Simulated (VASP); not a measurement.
# SiH4 on the (0 0 1) face of PtSe2, part 3 of 3

Does SiH4 stick to the (0 0 1) face of PtSe2, and does it stay whole? The molecule starts over a top site, inverted. The start is a cell from a database of measured crystal structures.

VASP 6.6.1, plane waves and PAW; the level of theory is named at each step.

So far. Step 12 (Other level, clean slab, functional PBE, disp D3(BJ)): Energy at zero smearing: -60.7467 eV, to be combined with the other two runs at this level. Step 13 (Other level, free molecule, functional PBE, disp D3(BJ)): Energy at zero smearing: -18.9072 eV, to be combined with the other two runs at this level.

The database entry behind the starting cell has ideal inner coordinates that were not refined, so it need not match the best structure at ambient conditions.

### 14. Other level, slab with the molecule, functional RPBE, disp none

This step: RPBE; plane waves and PAW (Se, Pt, H, Si) (VASP 6.6.1).

System of this step: SiH4Pt4Se8. The cell holds 17 atoms: 8 Se, 4 Pt, 4 H and 1 Si. Cell: a = 7.448 Å, b = 7.448 Å, c = 22.517 Å, α = 90.0°, β = 90.0°, γ = 120.0°. It derives from PtSe2. Vacuum lies along c.

Input file INCAR:

```
SYSTEM = SiH4Pt4Se8
PREC = Normal
ENCUT = 300
EDIFF = 1E-05
NELM = 120
ISMEAR = 0
SIGMA = 0.05
LREAL = Auto
ALGO = Fast
GGA = RP
NBANDS = 65
LASPH = .TRUE.
LORBIT = 11
LWAVE = .FALSE.
LCHARG = .FALSE.
NCORE = 4
IDIPOL = 3
LDIPOL = .TRUE.
DIPOL = 0.5 0.5 0.475
ISYM = 0
```

Input file POSCAR:

```
SiH4Pt4Se8
1.0
    7.4480012092      0.0000000000      0.0000000000
   -3.7240006046      6.4501582546      0.0000000000
    0.0000000000      0.0000000000     22.5172000000
Se Pt H Si
8 4 4 1
Direct
    0.3333333300      0.1666666700      0.3548398600
    0.3333333300      0.6666666700      0.3548398600
    0.8333333300      0.1666666700      0.3548398600
    0.8333333300      0.6666666700      0.3548398600
    0.1667298196      0.3334911717      0.4718530678
    0.1662413166      0.8332332965      0.4718008724
    0.6662444329      0.3337447574      0.4717437623
    0.6666343079      0.8321065066      0.4711720567
    0.9999333661      0.9999817497      0.4132401298
    0.9998294434      0.5000596072      0.4133699213
    0.5000010164      0.9999631662      0.4134532107
    0.4998087933      0.4997786415      0.4131511971
    0.6024116729      0.0566838767      0.6821813707
    0.6668783112      0.8098755780      0.6284846793
    0.4314825585      0.9177298719      0.5873284986
    0.8041183198      0.1614255755      0.5905896797
    0.6261036744      0.9860506574      0.6220587234
```

Input file KPOINTS:

```
Automatic mesh
0
Gamma
3 3 1
0 0 0
```

Potentials, in the order of the species: Se, Pt, H and Si (PBE family, release 64).

On the command line:

```
$ mpirun -np 4 vasp_std
```

Wall time 47 s (4 MPI ranks of Intel Xeon Platinum 8259CL at 2.50GHz (Skylake/Cascade Lake), shared host); peak memory 0.69 GiB; 2.4 min of CPU time.

The PAW data sets were made with PBE, which is usual practice but a small mismatch for other functionals.

Energy at zero smearing: -71.3372 eV, to be combined with the other two runs at this level.

### 15. Other level, clean slab, functional RPBE, disp none

This step: RPBE; plane waves and PAW (Se, Pt) (VASP 6.6.1).

System of this step: PtSe2. The cell holds 12 atoms: 8 Se and 4 Pt. Its edges and angles: a = 7.448 Å, b = 7.448 Å, c = 22.517 Å, α = 90.0°, β = 90.0°, γ = 120.0°. It derives from PtSe2. Vacuum lies along c.

Input file INCAR:

```
SYSTEM = PtSe2
PREC = Normal
ENCUT = 300
EDIFF = 1E-05
NELM = 120
ISMEAR = 0
SIGMA = 0.05
LREAL = Auto
ALGO = Fast
GGA = RP
NBANDS = 56
LASPH = .TRUE.
LORBIT = 11
LWAVE = .FALSE.
LCHARG = .FALSE.
NCORE = 4
IDIPOL = 3
LDIPOL = .TRUE.
DIPOL = 0.5 0.5 0.413
```

Input file POSCAR:

```
PtSe2
1.0
    7.4480012092      0.0000000000      0.0000000000
   -3.7240006046      6.4501582546      0.0000000000
    0.0000000000      0.0000000000     22.5172000000
Se Pt
8 4
Direct
    0.3333333300      0.1666666700      0.3548398600
    0.3333333300      0.6666666700      0.3548398600
    0.8333333300      0.1666666700      0.3548398600
    0.8333333300      0.6666666700      0.3548398600
    0.1666666700      0.3333333300      0.4719982328
    0.1666666700      0.8333333300      0.4719982328
    0.6666666700      0.3333333300      0.4719982328
    0.6666666700      0.8333333300      0.4719982328
    0.0000000000      0.0000000000      0.4134518144
    0.0000000000      0.5000000000      0.4134518144
    0.5000000000      0.0000000000      0.4134518144
    0.5000000000      0.5000000000      0.4134518144
```

KPOINTS is that of step 14.

The projector-augmented-wave data sets are Se and Pt (PBE family, release 64).

On the command line:

```
$ mpirun -np 4 vasp_std
```

The job ended after 28 s (4 MPI ranks; peak memory 0.67 GiB; 87 s of CPU time).

Energy at zero smearing: -52.3913 eV, to be combined with the other two runs at this level.

### 16. Other level, free molecule, functional RPBE, disp none

This step: RPBE; plane waves and PAW (H, Si) (VASP 6.6.1).

System of this step: SiH4. The cell holds 5 atoms: 4 H and 1 Si. Its edges and angles: a = 14.000 Å, b = 14.500 Å, c = 14.000 Å, α = 90.0°, β = 90.0°, γ = 90.0°. Vacuum lies along a, b and c.

Input file INCAR:

```
SYSTEM = SiH4
PREC = Normal
ENCUT = 300
EDIFF = 1E-05
NELM = 120
ISMEAR = 0
SIGMA = 0.01
LREAL = Auto
ALGO = Fast
GGA = RP
NBANDS = 10
LORBIT = 11
LWAVE = .FALSE.
LCHARG = .FALSE.
NCORE = 4
LASPH = .TRUE.
ISYM = 0
```

Input file POSCAR:

```
SiH4
1.0
   14.0000000000      0.0000000000      0.0000000000
    0.0000000000     14.5000000000      0.0000000000
    0.0000000000      0.0000000000     14.0000000000
H Si
4 1
Direct
    0.5127051447      0.4874243449      0.5713671426
    0.5840681610      0.4189775166      0.4291079522
    0.4156073734      0.4619701142      0.4291042096
    0.5383840080      0.5813446145      0.4291073238
    0.5126903029      0.4874321397      0.4646633818
```

Input file KPOINTS:

```
Automatic mesh
0
Gamma
1 1 1
0 0 0
```

The projector-augmented-wave data sets are H and Si (PBE family, release 64).

On the command line:

```
$ mpirun -np 4 vasp_gam
```

Elapsed: 12 s, on 4 MPI ranks; peak memory 0.84 GiB; 35 s of CPU time.

Energy at zero smearing: -19.0847 eV, to be combined with the other two runs at this level.

### 17. Other level, slab with the molecule, functional optB86b-vdW, disp nonlocal

This step: optB86b-vdW; plane waves and PAW (Se, Pt, H, Si) (VASP 6.6.1).

System of this step: SiH4Pt4Se8. The cell holds 17 atoms: 8 Se, 4 Pt, 4 H and 1 Si. Cell: a = 7.448 Å, b = 7.448 Å, c = 22.517 Å, α = 90.0°, β = 90.0°, γ = 120.0°. It derives from PtSe2. Vacuum lies along c.

Input file INCAR:

```
SYSTEM = SiH4Pt4Se8
PREC = Normal
ENCUT = 300
EDIFF = 1E-05
NELM = 120
ISMEAR = 0
SIGMA = 0.05
LREAL = Auto
ALGO = Fast
GGA = MK
AGGAC = 0
LUSE_VDW = .TRUE.
PARAM1 = 0.1234
PARAM2 = 1
LASPH = .TRUE.
NBANDS = 65
LORBIT = 11
LWAVE = .FALSE.
LCHARG = .FALSE.
NCORE = 4
IDIPOL = 3
LDIPOL = .TRUE.
DIPOL = 0.5 0.5 0.475
ISYM = 0
```

Input file POSCAR:

```
SiH4Pt4Se8
1.0
    7.4480012092      0.0000000000      0.0000000000
   -3.7240006046      6.4501582546      0.0000000000
    0.0000000000      0.0000000000     22.5172000000
Se Pt H Si
8 4 4 1
Direct
    0.3333333300      0.1666666700      0.3548398600
    0.3333333300      0.6666666700      0.3548398600
    0.8333333300      0.1666666700      0.3548398600
    0.8333333300      0.6666666700      0.3548398600
    0.1667298196      0.3334911717      0.4718530678
    0.1662413166      0.8332332965      0.4718008724
    0.6662444329      0.3337447574      0.4717437623
    0.6666343079      0.8321065066      0.4711720567
    0.9999333661      0.9999817497      0.4132401298
    0.9998294434      0.5000596072      0.4133699213
    0.5000010164      0.9999631662      0.4134532107
    0.4998087933      0.4997786415      0.4131511971
    0.6024116729      0.0566838767      0.6821813707
    0.6668783112      0.8098755780      0.6284846793
    0.4314825585      0.9177298719      0.5873284986
    0.8041183198      0.1614255755      0.5905896797
    0.6261036744      0.9860506574      0.6220587234
```

Input file KPOINTS:

```
Automatic mesh
0
Gamma
3 3 1
0 0 0
```

PAW data sets: Se, Pt, H and Si (PBE family, release 64).

On the command line:

```
$ mpirun -np 4 vasp_std
```

Run time: 1.9 min. Hardware: 4 MPI ranks; peak memory 1.4 GiB; 6.2 min of CPU time.

Energy at zero smearing: -51.5631 eV, to be combined with the other two runs at this level.

### 18. Other level, clean slab, functional optB86b-vdW, disp nonlocal

This step: optB86b-vdW; plane waves and PAW (Se, Pt) (VASP 6.6.1).

System of this step: PtSe2. The cell holds 12 atoms: 8 Se and 4 Pt. Its edges and angles: a = 7.448 Å, b = 7.448 Å, c = 22.517 Å, α = 90.0°, β = 90.0°, γ = 120.0°. It derives from PtSe2. Vacuum lies along c.

Changes to INCAR since step 17:

```diff
@@ -1,2 +1,2 @@
-SYSTEM = SiH4Pt4Se8
+SYSTEM = PtSe2
 PREC = Normal
@@ -15,3 +15,3 @@
 LASPH = .TRUE.
-NBANDS = 65
+NBANDS = 56
 LORBIT = 11
@@ -22,3 +22,2 @@
 LDIPOL = .TRUE.
-DIPOL = 0.5 0.5 0.475
-ISYM = 0
+DIPOL = 0.5 0.5 0.413
```

Input file POSCAR:

```
PtSe2
1.0
    7.4480012092      0.0000000000      0.0000000000
   -3.7240006046      6.4501582546      0.0000000000
    0.0000000000      0.0000000000     22.5172000000
Se Pt
8 4
Direct
    0.3333333300      0.1666666700      0.3548398600
    0.3333333300      0.6666666700      0.3548398600
    0.8333333300      0.1666666700      0.3548398600
    0.8333333300      0.6666666700      0.3548398600
    0.1666666700      0.3333333300      0.4719982328
    0.1666666700      0.8333333300      0.4719982328
    0.6666666700      0.3333333300      0.4719982328
    0.6666666700      0.8333333300      0.4719982328
    0.0000000000      0.0000000000      0.4134518144
    0.0000000000      0.5000000000      0.4134518144
    0.5000000000      0.0000000000      0.4134518144
    0.5000000000      0.5000000000      0.4134518144
```

KPOINTS is that of step 17.

Potentials, in the order of the species: Se and Pt (PBE family, release 64).

On the command line:

```
$ mpirun -np 4 vasp_std
```

Run time: 80 s. Hardware: 4 MPI ranks; peak memory 1.3 GiB.

Energy at zero smearing: -34.1494 eV, to be combined with the other two runs at this level.

### 19. Other level, free molecule, functional optB86b-vdW, disp nonlocal

This step: optB86b-vdW; plane waves and PAW (H, Si) (VASP 6.6.1).

System of this step: SiH4. The cell holds 5 atoms: 4 H and 1 Si. Cell: a = 14.000 Å, b = 14.500 Å, c = 14.000 Å, α = 90.0°, β = 90.0°, γ = 90.0°. Vacuum lies along a, b and c.

Input file INCAR:

```
SYSTEM = SiH4
PREC = Normal
ENCUT = 300
EDIFF = 1E-05
NELM = 120
ISMEAR = 0
SIGMA = 0.01
LREAL = Auto
ALGO = Fast
GGA = MK
AGGAC = 0
LUSE_VDW = .TRUE.
PARAM1 = 0.1234
PARAM2 = 1
LASPH = .TRUE.
NBANDS = 10
LORBIT = 11
LWAVE = .FALSE.
LCHARG = .FALSE.
NCORE = 4
ISYM = 0
```

Input file POSCAR:

```
SiH4
1.0
   14.0000000000      0.0000000000      0.0000000000
    0.0000000000     14.5000000000      0.0000000000
    0.0000000000      0.0000000000     14.0000000000
H Si
4 1
Direct
    0.5127051447      0.4874243449      0.5713671426
    0.5840681610      0.4189775166      0.4291079522
    0.4156073734      0.4619701142      0.4291042096
    0.5383840080      0.5813446145      0.4291073238
    0.5126903029      0.4874321397      0.4646633818
```

Input file KPOINTS:

```
Automatic mesh
0
Gamma
1 1 1
0 0 0
```

PAW data sets: H and Si (PBE family, release 64).

On the command line:

```
$ mpirun -np 4 vasp_gam
```

Wall time 2.6 min (4 MPI ranks); peak memory 2 GiB; 8.3 min of CPU time.

Energy at zero smearing: -17.1759 eV, to be combined with the other two runs at this level.

### 20. Other level, slab with the molecule, functional r2SCAN, disp rVV10

This step: r2SCAN with rVV10; plane waves and PAW (Se, Pt, H, Si) (VASP 6.6.1).

System of this step: SiH4Pt4Se8. The cell holds 17 atoms: 8 Se, 4 Pt, 4 H and 1 Si. Its edges and angles: a = 7.448 Å, b = 7.448 Å, c = 22.517 Å, α = 90.0°, β = 90.0°, γ = 120.0°. It derives from PtSe2. Vacuum lies along c.

Input file INCAR:

```
SYSTEM = SiH4Pt4Se8
PREC = Normal
ENCUT = 300
EDIFF = 1E-05
NELM = 120
ISMEAR = 0
SIGMA = 0.05
LREAL = Auto
ALGO = Normal
METAGGA = R2SCAN
LUSE_VDW = .TRUE.
IVDW_NL = 2
BPARAM = 11.95
CPARAM = 0.0093
LASPH = .TRUE.
NBANDS = 65
LORBIT = 11
LWAVE = .FALSE.
LCHARG = .FALSE.
NCORE = 4
IDIPOL = 3
LDIPOL = .TRUE.
DIPOL = 0.5 0.5 0.475
ISYM = 0
```

Input file POSCAR:

```
SiH4Pt4Se8
1.0
    7.4480012092      0.0000000000      0.0000000000
   -3.7240006046      6.4501582546      0.0000000000
    0.0000000000      0.0000000000     22.5172000000
Se Pt H Si
8 4 4 1
Direct
    0.3333333300      0.1666666700      0.3548398600
    0.3333333300      0.6666666700      0.3548398600
    0.8333333300      0.1666666700      0.3548398600
    0.8333333300      0.6666666700      0.3548398600
    0.1667298196      0.3334911717      0.4718530678
    0.1662413166      0.8332332965      0.4718008724
    0.6662444329      0.3337447574      0.4717437623
    0.6666343079      0.8321065066      0.4711720567
    0.9999333661      0.9999817497      0.4132401298
    0.9998294434      0.5000596072      0.4133699213
    0.5000010164      0.9999631662      0.4134532107
    0.4998087933      0.4997786415      0.4131511971
    0.6024116729      0.0566838767      0.6821813707
    0.6668783112      0.8098755780      0.6284846793
    0.4314825585      0.9177298719      0.5873284986
    0.8041183198      0.1614255755      0.5905896797
    0.6261036744      0.9860506574      0.6220587234
```

Input file KPOINTS:

```
Automatic mesh
0
Gamma
3 3 1
0 0 0
```

PAW data sets: Se, Pt, H and Si (PBE family, release 64).

On the command line:

```
$ mpirun -np 4 vasp_std
```

The job ended after 3.9 min (4 MPI ranks; peak memory 1.1 GiB; 12 min of CPU time).

Energy at zero smearing: -345.2610 eV, to be combined with the other two runs at this level.

### 21. Other level, clean slab, functional r2SCAN, disp rVV10

This step: r2SCAN with rVV10; plane waves and PAW (Se, Pt) (VASP 6.6.1).

System of this step: PtSe2. The cell holds 12 atoms: 8 Se and 4 Pt. Its edges and angles: a = 7.448 Å, b = 7.448 Å, c = 22.517 Å, α = 90.0°, β = 90.0°, γ = 120.0°. It derives from PtSe2. Vacuum lies along c.

Changes to INCAR since step 20:

```diff
@@ -1,2 +1,2 @@
-SYSTEM = SiH4Pt4Se8
+SYSTEM = PtSe2
 PREC = Normal
@@ -15,3 +15,3 @@
 LASPH = .TRUE.
-NBANDS = 65
+NBANDS = 56
 LORBIT = 11
@@ -22,3 +22,2 @@
 LDIPOL = .TRUE.
-DIPOL = 0.5 0.5 0.475
-ISYM = 0
+DIPOL = 0.5 0.5 0.413
```

Input file POSCAR:

```
PtSe2
1.0
    7.4480012092      0.0000000000      0.0000000000
   -3.7240006046      6.4501582546      0.0000000000
    0.0000000000      0.0000000000     22.5172000000
Se Pt
8 4
Direct
    0.3333333300      0.1666666700      0.3548398600
    0.3333333300      0.6666666700      0.3548398600
    0.8333333300      0.1666666700      0.3548398600
    0.8333333300      0.6666666700      0.3548398600
    0.1666666700      0.3333333300      0.4719982328
    0.1666666700      0.8333333300      0.4719982328
    0.6666666700      0.3333333300      0.4719982328
    0.6666666700      0.8333333300      0.4719982328
    0.0000000000      0.0000000000      0.4134518144
    0.0000000000      0.5000000000      0.4134518144
    0.5000000000      0.0000000000      0.4134518144
    0.5000000000      0.5000000000      0.4134518144
```

KPOINTS is that of step 20.

The projector-augmented-wave data sets are Se and Pt (PBE family, release 64).

On the command line:

```
$ mpirun -np 4 vasp_std
```

Elapsed: 1.9 min, on 4 MPI ranks; peak memory 1.1 GiB; 7.5 min of CPU time.

Energy at zero smearing: -322.9936 eV, to be combined with the other two runs at this level.

### 22. Other level, free molecule, functional r2SCAN, disp rVV10

This step: r2SCAN with rVV10; plane waves and PAW (H, Si) (VASP 6.6.1).

System of this step: SiH4. The cell holds 5 atoms: 4 H and 1 Si. Cell: a = 14.000 Å, b = 14.500 Å, c = 14.000 Å, α = 90.0°, β = 90.0°, γ = 90.0°. Vacuum lies along a, b and c.

Input file INCAR:

```
SYSTEM = SiH4
PREC = Normal
ENCUT = 300
EDIFF = 1E-05
NELM = 120
ISMEAR = 0
SIGMA = 0.01
LREAL = Auto
ALGO = Normal
METAGGA = R2SCAN
LUSE_VDW = .TRUE.
IVDW_NL = 2
BPARAM = 11.95
CPARAM = 0.0093
LASPH = .TRUE.
NBANDS = 10
LORBIT = 11
LWAVE = .FALSE.
LCHARG = .FALSE.
NCORE = 4
ISYM = 0
```

Input file POSCAR:

```
SiH4
1.0
   14.0000000000      0.0000000000      0.0000000000
    0.0000000000     14.5000000000      0.0000000000
    0.0000000000      0.0000000000     14.0000000000
H Si
4 1
Direct
    0.5127051447      0.4874243449      0.5713671426
    0.5840681610      0.4189775166      0.4291079522
    0.4156073734      0.4619701142      0.4291042096
    0.5383840080      0.5813446145      0.4291073238
    0.5126903029      0.4874321397      0.4646633818
```

Input file KPOINTS:

```
Automatic mesh
0
Gamma
1 1 1
0 0 0
```

PAW data sets: H and Si (PBE family, release 64).

On the command line:

```
$ mpirun -np 4 vasp_gam
```

The job ended after 2.4 min (4 MPI ranks; peak memory 1.8 GiB; 9.6 min of CPU time).

Energy at zero smearing: -22.1018 eV, to be combined with the other two runs at this level.

### 23. The adsorption energy by level of theory

This step: adsorption energy by level of theory; plane waves and PAW (VASP 6.6.1).

This step runs nothing: it gathers the runs above.

First row relaxed at its own level; the others are single points on its geometries, with its data sets and cutoff. Adsorption energy by level:

```csv
functional,dispersion,adsorption energy (eV),core seconds of the three runs
PBE,TS,-0.1967,-
PBE,none,0.01958,318.4
PBE,D3(BJ),-0.2379,325.6
RPBE,none,0.1387,346.4
optB86b-vdW,nonlocal,-0.2379,1416
r2SCAN,rVV10,-0.1656,1964
```

The levels span 0.38 eV: optB86b-vdW + nonlocal binds most (-0.24 eV) and RPBE least (0.14 eV). All three parts sit off each level's own minimum, so relaxing them would move these numbers somewhat.

### 24. What came out

```
adsorption energy                                        : -0.197 eV
shortest molecule-surface distance                       : 3.13 Å
nearest pair                                             : H-Se
highest filled level below the vacuum, with the molecule : 5.68 eV
change of that level's depth                             : -0.00940 eV
```

**Reading.** SiH4 binds by 0.20 eV, with H-Se at 3.13 Å as the closest contact, and the energy to take an electron out through the upper face falls by 0.01 eV. At the end the adsorbate's closest contact with the slab is H-Se at 3.13 Å, 1.75 Å to the side of the slab's atom, and its lowest atom lies 2.60 Å above the highest atom of the slab. The most stretched bond, H-Si, goes from 1.49 Å in the free molecule to 1.49 Å, so the molecule stays whole. The closest contact is 2.08 times the sum of the covalent radii, too long for a chemical bond. All runs with the molecule are without spin. The energy includes any attraction or repulsion between the molecule and its images. The energy holds no zero-point or thermal part and belongs to this coverage, this thin slab and the geometry reached, which no test shows to be a minimum. Semilocal band edges put the ionisation potential too low and the gap too small. Spin-orbit coupling is left out, which matters for the heavy elements here. The cell in the plane was kept as given and was not relaxed here. The slab has a gap, so the level below the vacuum is counted from the highest filled level. The slab is a single thin layer, with no crystal below it.

[Lines on the potential files, build, host, timing and source positions are cut from VASP's logs without a mark.]

[Logs are printed without paths, hosts, clocks, repeated set-up lines and the standing remarks that a program may print on its own settings, such as how far it seeks lower states.]

[Hosts, paths, dates, database ids (printed as entryN), source tags and the programs' standing remarks are cut or masked in the printed files.]

[Runs that stopped without an error message from VASP are left out.]

[In band tables of VASP the shares of atoms and orbitals are scaled to a sum of 1 inside the atoms' spheres.]
